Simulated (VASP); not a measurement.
# Mg23Al in VASP: single point with PBEsol

Aim: the single point of Mg23Al with PBEsol.

Everything below comes from runs of VASP 6.6.1. Logs are shortened: lines on timing, memory, paths and dates and some standing lists are left out, and cuts for length are marked.

### Step 1. The cell of the first run

The cell holds a slab with vacuum, 24 atoms: a = 6.419 Å, b = 6.419 Å, c = 29.026 Å, α = 90.00°, β = 90.00°, γ = 120.00°.

### Step 2. Single point, PBEsol

Input file INCAR:

```
PREC = Accurate ; ENCUT = 520
EDIFF = 1E-6 ; ISMEAR = -1
SIGMA = 0.05 ; LREAL = Auto
LASPH = T ; NELM = 80
ALGO = Normal ; ISIF = 2
LWAVE = F ; LCHARG = F
LDIPOL = T ; IDIPOL = 3
DIPOL = 0.5 0.5 0.500 ; GGA = PS
NBANDS = 42
```

Input file KPOINTS:

```
Automatic mesh
0
Gamma
  6 6 1
```

Input file POSCAR:

```
Mg23Al
1.0
    6.4186000000      0.0000000000      0.0000000000
   -3.2093000000      5.5586706568      0.0000000000
    0.0000000000      0.0000000000     29.0257500000
Mg Al
23 1
Direct
    0.1666666667      0.3333333333      0.7222076454
    0.1666666667      0.8333333333      0.7222076454
    0.6666666667      0.3333333333      0.7222076454
    0.6666666667      0.8333333333      0.7222076454
    0.3333333333      0.1666666667      0.6326962807
    0.3333333333      0.6666666667      0.6326962807
    0.8333333333      0.1666666667      0.6326962807
    0.8333333333      0.6666666667      0.6326962807
    0.1666666667      0.8333333333      0.5448765320
    0.6666666667      0.3333333333      0.5448765320
    0.6666666667      0.8333333333      0.5448765320
    0.3333333333      0.1666666667      0.4551234680
    0.3333333333      0.6666666667      0.4551234680
    0.8333333333      0.1666666667      0.4551234680
    0.8333333333      0.6666666667      0.4551234680
    0.1666666667      0.3333333333      0.3673037193
    0.1666666667      0.8333333333      0.3673037193
    0.6666666667      0.3333333333      0.3673037193
    0.6666666667      0.8333333333      0.3673037193
    0.3333333333      0.1666666667      0.2777923546
    0.3333333333      0.6666666667      0.2777923546
    0.8333333333      0.1666666667      0.2777923546
    0.8333333333      0.6666666667      0.2777923546
    0.1666666667      0.3333333333      0.5448765320
```

Potentials or basis: VASP PAW PBE potentials, release 64 (Mg, Al).

Launch:

```console
> cat potpaw_PBE.64/Mg/POTCAR potpaw_PBE.64/Al/POTCAR > POTCAR
> mpirun -np 1 vasp_std > vasp.out
```

OUTCAR:

```text
PREC = Accurate
   ENCUT = 520
   EDIFF = 1E-6
   ISMEAR = -1
   LREAL = Auto
   LASPH = T
   NELM = 80
   ISIF = 2
   GGA = PS

 ion  position               nearest neighbor table
   1  0.167  0.333  0.722-   5 3.19   7 3.19   6 3.19   3 3.21   3 3.21   2 3.21   2 3.21   4 3.21
                             4 3.21
   2  0.167  0.833  0.722-   6 3.19   8 3.19   5 3.19   4 3.21   4 3.21   3 3.21   1 3.21   1 3.21
                             3 3.21
   3  0.667  0.333  0.722-   7 3.19   5 3.19   8 3.19   1 3.21   1 3.21   2 3.21   4 3.21   4 3.21
                             2 3.21
   4  0.667  0.833  0.722-   8 3.19   6 3.19   7 3.19   2 3.21   2 3.21   1 3.21   3 3.21   3 3.21
                             1 3.21
   5  0.333  0.167  0.633-  24 3.15  10 3.15   9 3.15   1 3.19   3 3.19   2 3.19   7 3.21   7 3.21
                             6 3.21   6 3.21   8 3.21   8 3.21
   6  0.333  0.667  0.633-   9 3.15  11 3.15  24 3.15   2 3.19   4 3.19   1 3.19   8 3.21   8 3.21
                             7 3.21   5 3.21   5 3.21   7 3.21
   7  0.833  0.167  0.633-  10 3.15  24 3.15  11 3.15   3 3.19   1 3.19   4 3.19   5 3.21   5 3.21
                             6 3.21   8 3.21   8 3.21   6 3.21
   8  0.833  0.667  0.633-  11 3.15   9 3.15  10 3.15   4 3.19   2 3.19   3 3.19   6 3.21   6 3.21
                             5 3.21   7 3.21   7 3.21   5 3.21
   9  0.167  0.833  0.545-   6 3.15   8 3.15   5 3.15  13 3.20  15 3.20  12 3.20  11 3.21  11 3.21
[... 17 lines left out ...]
  18  0.667  0.333  0.367-  14 3.15  12 3.15  15 3.15  22 3.19  20 3.19  23 3.19  16 3.21  16 3.21
                            17 3.21  19 3.21  19 3.21  17 3.21
  19  0.667  0.833  0.367-  15 3.15  13 3.15  14 3.15  23 3.19  21 3.19  22 3.19  17 3.21  17 3.21
                            16 3.21  18 3.21  18 3.21  16 3.21
  20  0.333  0.167  0.278-  16 3.19  18 3.19  17 3.19  22 3.21  22 3.21  23 3.21  21 3.21  21 3.21
                            23 3.21
  21  0.333  0.667  0.278-  17 3.19  19 3.19  16 3.19  23 3.21  23 3.21  20 3.21  20 3.21  22 3.21
                            22 3.21
  22  0.833  0.167  0.278-  18 3.19  16 3.19  19 3.19  20 3.21  20 3.21  23 3.21  23 3.21  21 3.21
                            21 3.21
  23  0.833  0.667  0.278-  19 3.19  17 3.19  18 3.19  21 3.21  21 3.21  22 3.21  22 3.21  20 3.21
                            20 3.21
  24  0.167  0.333  0.545-   5 3.15   7 3.15   6 3.15  12 3.20  14 3.20  13 3.20  10 3.21  10 3.21
                             9 3.21   9 3.21  11 3.21  11 3.21

  LATTYP: Found a hexagonal cell.
 ALAT       =     6.4186000000
 C/A-ratio  =     4.5221309943

  Lattice vectors:

 A1 = (   6.4186000000,   0.0000000000,   0.0000000000)
 A2 = (  -3.2093000000,   5.5586706568,   0.0000000000)
 A3 = (   0.0000000000,   0.0000000000,  29.0257500000)

Analysis of symmetry for initial positions (statically):
=====================================================================
 Subroutine PRICEL returns:
 Original cell was already a primitive cell.

[... 170 lines left out ...]
  volume/ion in A,a.u.               =      43.15       291.19
  Fermi-wavevector in a.u.,A,eV,Ry     =   0.592118  1.118942  4.770261  0.350604
  Thomas-Fermi vector in A             =   1.640810
   LORBIT       =      0    0 simple, 1 ext, 2 COOP (PROOUT), +10 PAW based schemes
   GGA     = PS    functional components
   LHFCALC =     F    Hartree Fock is set to
   AEXX    =    0.0000 exact exchange contribution
   IVDW    =     0    specifies the selected vdW correction
   LEPSILON=     F    determine dielectric tensor
   LRPA    =     F    only Hartree local field effects (RPA)
 non-spin polarized calculation
  energy-cutoff  :      520.00
  volume of cell :     1035.61
 maximum number of plane-waves:     27930
 NGX is ok and might be reduce to    48
   NGX = 23   NGY = 23   NGZ =107

 dipolmoment           0.000000      0.000000      0.021900 electrons x Angstroem

 number of electron      49.0000000 magnetization

 dipolmoment           0.000000      0.000000     -0.000990 electrons x Angstroem

 Free energy of the ion-electron system (eV)
  ---------------------------------------------------
  ext. energy  EPLUGINS =         0.00000000
  ---------------------------------------------------
  free energy    TOTEN  =       -40.74875344 eV

  energy without entropy =      -40.63652497  energy(sigma->0) =      -40.69263921

 E-fermi :  -0.3098     XC(G=0):  -5.1453

 val. band max:       -0.3106206525   @ k =   0.0000   0.0000   0.0000
 cond. band min:      -0.2922053645   @ k =   0.5000   0.0000   0.0000
 fundamental gap:      0.0184152880
 Fermi energy:        -0.3098215451

 k-point     1 :       0.0000    0.0000    0.0000
  band No.  band energies     occupation
      1      -7.3103      2.00000
      2      -6.6853      2.00000
      3      -6.0861      2.00000
      4      -5.2413      2.00000
      5      -4.0475      2.00000
      6      -3.2419      2.00000
[... 262 lines left out ...]
     35       1.6787      0.00000
     36       1.7006      0.00000
 [bands above 36 left out]

------------------------ aborting loop because EDIFF is reached ----------------------------------------

 vacuum level on the upper side and lower side of the slab       (xc-potential included)        -0.113        -0.108

  FORCE on cell =-STRESS in cart. coord.  units (eV):
  Direction    XX          YY          ZZ          XY          YZ          ZX
  --------------------------------------------------------------------------------------
  -------------------------------------------------------------------------------------
  Total       -8.4156707     -8.4156707     -3.6719342      0.0000000     -0.0000000      0.0000000
  in kB      -13.0198089    -13.0198089     -5.6808166      0.0000000     -0.0000000      0.0000000
  external PRESSURE =     -10.5734781 kB  Pullay stress =       0.0000000 kB

 VOLUME and BASIS-vectors are now :
 -----------------------------------------------------------------------------
  energy-cutoff  :      520.00
  volume of cell :     1035.61
      direct lattice vectors                 reciprocal lattice vectors
     6.418600000  0.000000000  0.000000000     0.155797214  0.089949564  0.000000000
    -3.209300000  5.558670657  0.000000000     0.000000000  0.179899127  0.000000000
     0.000000000  0.000000000 29.025750000     0.000000000  0.000000000  0.034452167

 POSITION                                       TOTAL-FORCE (eV/Angst)
 -----------------------------------------------------------------------------------
      0.00000      1.85289     20.96262        -0.000000      0.000000     -0.003828
     -1.60465      4.63223     20.96262        -0.002845     -0.001643     -0.024004
      3.20930      1.85289     20.96262        -0.000000      0.003285     -0.024004
      1.60465      4.63223     20.96262         0.002845     -0.001643     -0.024004
      1.60465      0.92645     18.36448        -0.064227      0.037081     -0.134923
     -0.00000      3.70578     18.36448        -0.000000     -0.074163     -0.134923
[... 16 lines left out ...]
      3.20930      3.70578      8.06313        -0.000000      0.000000      0.021250
      0.00000      1.85289     15.81545        -0.000000      0.000000     -0.063245
 -----------------------------------------------------------------------------------
    total drift:                                0.000000     -0.000000      0.000900

  FREE ENERGIE OF THE ION-ELECTRON SYSTEM (eV)
  ---------------------------------------------------
  free  energy   TOTEN  =       -40.7487534381 eV

  energy  without entropy=      -40.6365249731  energy(sigma->0) =      -40.69263921

 vacuum level on the upper side and lower side of the slab         3.370         3.375
```

OSZICAR:

```text
N       E                     dE             d eps       ncg     rms          rms(c)
DAV:   1     0.923554696682E+02    0.92355E+02   -0.12531E+04   588   0.776E+02
DAV:   2    -0.341429225079E+02   -0.12650E+03   -0.11590E+03   780   0.105E+02
DAV:   3    -0.417122324006E+02   -0.75693E+01   -0.72170E+01   752   0.233E+01
[... 18 lines left out ...]
DAV:  22    -0.407487394102E+02   -0.20029E-04   -0.23439E-06   602   0.428E-03    0.913E-04
DAV:  23    -0.407487449964E+02   -0.55861E-05   -0.65176E-07   472   0.242E-03    0.832E-04
DAV:  24    -0.407487507565E+02   -0.57601E-05   -0.21717E-07   410   0.149E-03    0.596E-04
DAV:  25    -0.407487528317E+02   -0.20752E-05   -0.94398E-08   440   0.969E-04    0.194E-04
DAV:  26    -0.407487534381E+02   -0.60644E-06   -0.31332E-08   378   0.551E-04
   1 F= -.40748753E+02 E0= -.40692639E+02  d E =-.112228E+00
```

Wall time 16 min (1 thread of Intel Xeon Platinum 8488C (Sapphire Rapids), shared host); peak memory 0.99 GiB.

What came out:

| Item | Value |
| --- | --- |
| Free energy | -40.7488 eV |
| Largest force | 0.223 eV/Å |
| Band gap on the k mesh | zero (an odd number of electrons rules out a gap without spin polarisation) |

Forces in eV/Å, atoms in the order of the input:
```
Mg   0.000  0.000 -0.004
Mg  -0.003 -0.002 -0.024
Mg   0.000  0.003 -0.024
Mg   0.003 -0.002 -0.024
Mg  -0.064  0.037 -0.135
Mg   0.000 -0.074 -0.135
Mg   0.064  0.037 -0.135
Mg   0.000  0.000  0.014
Mg  -0.027 -0.016 -0.076
Mg   0.000  0.031 -0.076
Mg   0.027 -0.016 -0.076
Mg  -0.060  0.035  0.212
Mg   0.000 -0.070  0.212
Mg   0.060  0.035  0.212
Mg   0.000  0.000  0.064
Mg   0.000  0.000 -0.017
Mg   0.006  0.004 -0.001
Mg   0.000 -0.007 -0.001
Mg  -0.006  0.004 -0.001
Mg  -0.028  0.016  0.019
Mg   0.000 -0.032  0.019
Mg   0.028  0.016  0.019
Mg   0.000  0.000  0.021
Al   0.000  0.000 -0.063
```

Caveat: the PAW data sets were made with another functional, which shifts forces and pressure a little.
